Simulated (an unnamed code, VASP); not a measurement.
# CrSBr: VASP beside the unnamed code

One calculation is typed for both programs; each brings its own data sets and cutoff. How far apart do they land? Other levels of theory on this material are compared in a session of their own.

Calculated with the unnamed code; plane waves, with VASP 6.6.1 beside it; single point at PBE.

## 1. The starting structure

The cell holds 6 atoms: 2 Br, 2 Cr and 2 S. Cell: a = 3.540 Å, b = 4.755 Å, c = 20.608 Å, α = 90.0°, β = 90.0°, γ = 90.0°. It derives from CrSBr. As first built, before any earlier steps moved the atoms (in the runner's words): kind sheets cut from a layered crystal; sheets 1. Vacuum lies along c.

Coordinates:

```cif
data_structure
_symmetry_space_group_name_H-M 'P 1'
_symmetry_Int_Tables_number 1
_cell_length_a 3.5405
_cell_length_b 4.7555
_cell_length_c 20.6079
_cell_angle_alpha 90.000
_cell_angle_beta 90.000
_cell_angle_gamma 90.000
_cell_volume 346.97
loop_
_atom_site_label
_atom_site_type_symbol
_atom_site_fract_x
_atom_site_fract_y
_atom_site_fract_z
_atom_site_occupancy
Br1 Br 0.50000 0.50000 0.63606 1
Br2 Br 0.00000 0.00000 0.36394 1
Cr3 Cr 0.00000 0.50000 0.54939 1
Cr4 Cr 0.50000 0.00000 0.45061 1
S5 S 0.00000 0.00000 0.52872 1
S6 S 0.50000 0.50000 0.47128 1
```

## 2. VASP: single point, PBE

With cell and atoms fixed, the geometry can't cause a difference; cores, projectors, grids and the points listed under the comparison can.

Lines of VASP's logs that name or quote its potential files are left out.

The input, INCAR:

```
SYSTEM = CrSBr
PREC = Normal
ENCUT = 350
EDIFF = 1E-06
NELM = 120
ISMEAR = 0
SIGMA = 0.05
LREAL = .FALSE.
ALGO = Normal
GGA = PE
NBANDS = 32
ISPIN = 2
MAGMOM = 0 0 3 3 0 0
LASPH = .TRUE.
LMAXMIX = 4
LORBIT = 11
LWAVE = .FALSE.
LCHARG = .FALSE.
KPAR = 4
IDIPOL = 3
LDIPOL = .TRUE.
DIPOL = 0.5 0.5 0.5
LVHAR = .TRUE.
LVACPOTAV = .TRUE.
```

The input, POSCAR:

```
CrSBr
1.0
    3.5404561400      0.0000000000      0.0000000000
    0.0000000000      4.7554718500      0.0000000000
    0.0000000000      0.0000000000     20.6079277397
Br Cr S
2 2 2
Direct
    0.5000000000      0.5000000000      0.6360623880
    0.0000000000      0.0000000000      0.3639376120
    0.0000000000      0.5000000000      0.5493903630
    0.5000000000      0.0000000000      0.4506096370
    0.0000000000      0.0000000000      0.5287155500
    0.5000000000      0.5000000000      0.4712844500
```

The input, KPOINTS:

```
Automatic mesh
0
Gamma
7 6 1
0 0 0
```

The projector-augmented-wave data sets are Br, Cr and S (PBE family, release 64).

Command:

```sh
mpirun -np 4 vasp_std
```

Numbers of over 12 decimals in the logs are rounded to 6 here.

Output:

```text
[banner, memory and clock lines left out]
running    4 mpi-ranks, on    1 nodes
 distrk:  each k-point on    1 cores,    4 groups
 distr:  one band on    1 cores,    1 groups

 POSCAR found type information on POSCAR BrCrS
 POSCAR found :  3 types and       6 ions
 LDA part: xc-table for (Slater+PW92), standard interpolation
 POSCAR, INCAR and KPOINTS ok, starting setup
 FFT: planning ... GRIDC
 FFT: planning ... GRID_SOFT
 FFT: planning ... GRID
 WAVECAR not read
 entering main loop
       N       E                     dE             d eps       ncg     rms          rms(c)
DAV:   1     0.291965707941E+03    0.29197E+03   -0.10288E+04  2048   0.682E+02
DAV:   2     0.138350368293E+02   -0.27813E+03   -0.25933E+03  2296   0.193E+02
DAV:   3    -0.363029590657E+02   -0.50138E+02   -0.48533E+02  2928   0.912E+01
DAV:   4    -0.386320977673E+02   -0.23291E+01   -0.23179E+01  2784   0.274E+01
DAV:   5    -0.387028697469E+02   -0.70772E-01   -0.70729E-01  2928   0.416E+00    0.193E+01
DAV:   6    -0.376929702311E+02    0.10099E+01   -0.32871E+01  3056   0.623E+01    0.217E+01
DAV:   7    -0.350461208110E+02    0.26468E+01   -0.10484E+01  3072   0.571E+01    0.890E+00
DAV:   8    -0.352314651514E+02   -0.18534E+00   -0.17170E+00  2768   0.541E+00    0.407E+00
DAV:   9    -0.350927889251E+02    0.13868E+00   -0.29914E-01  3248   0.856E+00    0.987E-01
DAV:  10    -0.350965611705E+02   -0.37722E-02   -0.63181E-02  2688   0.124E+00    0.550E-01
DAV:  11    -0.350947887486E+02    0.17724E-02   -0.48760E-03  3080   0.802E-01    0.174E-01
DAV:  12    -0.350951206689E+02   -0.33192E-03   -0.73978E-04  3160   0.240E-01    0.101E-01
DAV:  13    -0.350959553978E+02   -0.83473E-03   -0.24200E-04  3008   0.850E-02    0.449E-02
DAV:  14    -0.350967561682E+02   -0.80077E-03   -0.49952E-05  3056   0.597E-02    0.231E-02
[...]
DAV:  20    -0.350994805289E+02   -0.53406E-04   -0.83945E-07  1992   0.383E-03    0.197E-03
DAV:  21    -0.350994964902E+02   -0.15961E-04   -0.13588E-07  1688   0.236E-03    0.994E-04
DAV:  22    -0.350995119642E+02   -0.15474E-04   -0.65376E-07  1904   0.273E-03    0.838E-04
DAV:  23    -0.350995144757E+02   -0.25115E-05   -0.58275E-08  1728   0.147E-03    0.616E-04
DAV:  24    -0.350995203079E+02   -0.58322E-05   -0.89965E-08  1712   0.112E-03    0.447E-04
DAV:  25    -0.350995232229E+02   -0.29150E-05   -0.66948E-08  1704   0.104E-03    0.414E-04
DAV:  26    -0.350995242971E+02   -0.10742E-05   -0.21809E-08  1696   0.778E-04    0.243E-04
DAV:  27    -0.350995249380E+02   -0.64090E-06   -0.10166E-08  1600   0.495E-04
|                                                                             |
|           W    W    AA    RRRRR   N    N  II  N    N   GGGG   !!!           |
|           W    W   A  A   R    R  NN   N  II  NN   N  G    G  !!!           |
|           W    W  A    A  R    R  N N  N  II  N N  N  G       !!!           |
|           W WW W  AAAAAA  RRRRR   N  N N  II  N  N N  G  GGG   !            |
|           WW  WW  A    A  R   R   N   NN  II  N   NN  G    G                |
|           W    W  A    A  R    R  N    N  II  N    N   GGGG   !!!           |
|                                                                             |
|     Did not find any points to average over, which means that no vacuum     |
|     field-free region was found. Please increase the size of  your cell     |
|     in the dimension of the dipole correction to obtain accurate            |
|     workfunction values.                                                    |
|                                                                             |

   1 F= -.35099525E+02 E0= -.35099525E+02  d E =-.415661E-12  mag=     6.0000
```

From OUTCAR (step 2):

```text
ion  position               nearest neighbor table
   1  0.500  0.500  0.636-   3 2.51   3 2.51
   2  0.000  0.000  0.364-   4 2.51   4 2.51
   3  0.000  0.500  0.549-   6 2.39   6 2.39   5 2.42   5 2.42   1 2.51   1 2.51
   4  0.500  0.000  0.451-   5 2.39   5 2.39   6 2.42   6 2.42   2 2.51   2 2.51
   5  0.000  0.000  0.529-   4 2.39   4 2.39   3 2.42   3 2.42
   6  0.500  0.500  0.471-   3 2.39   3 2.39   4 2.42   4 2.42

  LATTYP: Found a simple orthorhombic cell.
 ALAT       =     3.5404561400
 B/A-ratio  =     1.3431805570
 C/A-ratio  =     5.8206984990

 Subroutine GETGRP returns: Found  8 space group operations
 (whereof  4 operations were pure point group operations)

The static configuration has the point symmetry C_2v.
 The point group associated with its full space group is D_2h.

 Found     16 irreducible k-points:

   k-points           NKPTS =     16   k-points in BZ     NKDIM =     16   number of bands    NBANDS=     32

   dimension x,y,z NGX =    16 NGY =   24 NGZ =   96
   dimension x,y,z NGXF=    32 NGYF=   48 NGZF=  192

   ENCUT  =  350.0 eV  25.72 Ry    5.07 a.u.   5.40  7.25 31.44*2*pi/ulx,y,z

   NELECT =      38.0000    total number of electrons

 k-points in reciprocal lattice and weights: Automatic mesh
   0.00000000  0.00000000  0.00000000       0.024
   0.14285714  0.00000000  0.00000000       0.048
   0.28571429  0.00000000  0.00000000       0.048
   0.42857143  0.00000000  0.00000000       0.048
   0.00000000  0.16666667  0.00000000       0.048
   0.14285714  0.16666667  0.00000000       0.095
   0.28571429  0.16666667  0.00000000       0.095
   0.42857143  0.16666667  0.00000000       0.095
   0.00000000  0.33333333  0.00000000       0.048
[...]
0.28571429  0.50000000  0.00000000       0.048
   0.42857143  0.50000000  0.00000000       0.048

 dipolmoment           0.000000      0.000000      0.000000 electrons x Angstroem

 average (electrostatic) potential at core
       1 -67.8510       2 -67.8510       3 -51.2343       4 -51.2343       5 -93.9341
       6 -93.9341

 E-fermi :  -2.3410

 spin component 1
 k-point     1 :       0.0000    0.0000    0.0000
  band No.  band energies     occupation
    ...
     18      -3.6360      1.00000
     19      -3.5276      1.00000
     20      -3.2241      1.00000
     21      -2.8511      1.00000
     22      -2.5837      1.00000
     23      -2.1063      0.00000
     24      -1.9449      0.00000
     25      -0.6350      0.00000
     26      -0.5808      0.00000
     27       2.2214      0.00000
    ...

 k-point     2 :       0.1429    0.0000    0.0000
  band No.  band energies     occupation
    ...
     18      -3.5890      1.00000
     19      -3.2238      1.00000
     20      -3.0868      1.00000
     21      -2.8252      1.00000
     22      -2.6705      1.00000
     23      -2.0436      0.00000
     24      -1.9632      0.00000
     25      -1.1309      0.00000
     26      -0.9165      0.00000
     27       2.6433      0.00000
    ...

 k-point     3 :       0.2857    0.0000    0.0000
  band No.  band energies     occupation
    ...
     18      -3.4470      1.00000
     19      -3.2287      1.00000
     20      -3.0494      1.00000
     21      -2.9243      1.00000
     22      -2.8099      1.00000
     23      -2.0531      0.00000
     24      -2.0506      0.00000
     25      -1.1609      0.00000
     26      -1.0826      0.00000
     27       3.0811      0.00000
    ...

 k-point     4 :       0.4286    0.0000    0.0000
  band No.  band energies     occupation
    ...
     18      -3.4061      1.00000
     19      -3.3796      1.00000
     20      -3.3009      1.00000
     21      -3.1165      1.00000
     22      -2.9181      1.00000
     23      -2.1089      0.00000
     24      -2.0931      0.00000
     25      -0.8028      0.00000
     26      -0.7581      0.00000
     27       2.8285      0.00000
    ...

 k-point     5 :       0.0000    0.1667    0.0000
  band No.  band energies     occupation
    ...
     18      -3.5274      1.00000
     19      -3.3681      1.00000
     20      -3.2020      1.00000
     21      -3.1184      1.00000
     22      -2.9631      1.00000
     23      -1.6118      0.00000
     24      -0.9284      0.00000
     25      -0.5982      0.00000
     26      -0.5253      0.00000
     27       2.5301      0.00000
    ...

 k-point     6 :       0.1429    0.1667    0.0000
  band No.  band energies     occupation
    ...
     18      -3.5393      1.00000
     19      -3.2586      1.00000
     20      -3.1319      1.00000
     21      -3.0334      1.00000
     22      -2.9632      1.00000
     23      -1.5809      0.00000
     24      -1.0743      0.00000
     25      -0.9230      0.00000
     26      -0.8599      0.00000
     27       2.8544      0.00000
    ...

  Total       -0.0130676     -0.2774151      0.0264637      0.0000000      0.0000000      0.0000000
  in kB       -0.0603421     -1.2810131      0.1222010      0.0000000      0.0000000      0.0000000
  external PRESSURE =      -0.4063847 kB  Pullay stress =       0.0000000 kB

  energy-cutoff  :      350.00
  volume of cell :      346.97
      direct lattice vectors                 reciprocal lattice vectors
     3.540456140  0.000000000  0.000000000     0.282449481  0.000000000  0.000000000
     0.000000000  4.755471850  0.000000000     0.000000000  0.210284075  0.000000000
     0.000000000  0.000000000 20.607927740     0.000000000  0.000000000  0.048525015

 POSITION                                       TOTAL-FORCE (eV/Angst)
 -----------------------------------------------------------------------------------
      1.77023      2.37774     13.10793         0.000000      0.000000      0.071613
      0.00000      0.00000      7.50000         0.000000      0.000000     -0.071613
      0.00000      2.37774     11.32180         0.000000      0.000000     -0.052423
      1.77023      0.00000      9.28613         0.000000      0.000000      0.052423
      0.00000      0.00000     10.89573         0.000000      0.000000     -0.147956
      1.77023      2.37774      9.71220         0.000000      0.000000      0.147956
 -----------------------------------------------------------------------------------
    total drift:                                0.000000     -0.000000      0.000000

  FREE ENERGIE OF THE ION-ELECTRON SYSTEM (eV)
  ---------------------------------------------------
  free  energy   TOTEN  =       -35.0995249380 eV

  energy  without entropy=      -35.0995249380  energy(sigma->0) =      -35.09952494

 vacuum level on the upper side and lower side of the slab         3.344         3.344

 total charge
# of ion       s       p       d       tot
------------------------------------------
    1        1.613   3.237   0.020   4.871
    2        1.613   3.237   0.020   4.871
    3        0.366   0.509   4.225   5.100
    4        0.366   0.509   4.225   5.100
    5        1.333   2.398   0.000   3.732
    6        1.333   2.398   0.000   3.732
--------------------------------------------------
tot          6.624  12.290   8.491  27.405

 magnetization (x)
# of ion       s       p       d       tot
------------------------------------------
    1        0.001  -0.000   0.005   0.006
    2        0.001  -0.000   0.005   0.006
    3        0.046   0.045   2.884   2.975
    4        0.046   0.045   2.884   2.975
    5       -0.008  -0.117   0.000  -0.124
    6       -0.008  -0.117   0.000  -0.124
--------------------------------------------------
tot          0.077  -0.143   5.779   5.713

[... 6 further parts left out ...]
```

[end of part 1 of 2]

[Lines on the potential files, build, host, timing and source positions are cut from VASP's logs without a mark.]

[Logs are printed without paths, hosts, clocks, repeated set-up lines and the standing remarks that a program may print on its own settings, such as how far it seeks lower states.]

[Hosts, paths, dates, database ids (printed as entryN), source tags and the programs' standing remarks are cut or masked in the printed files.]
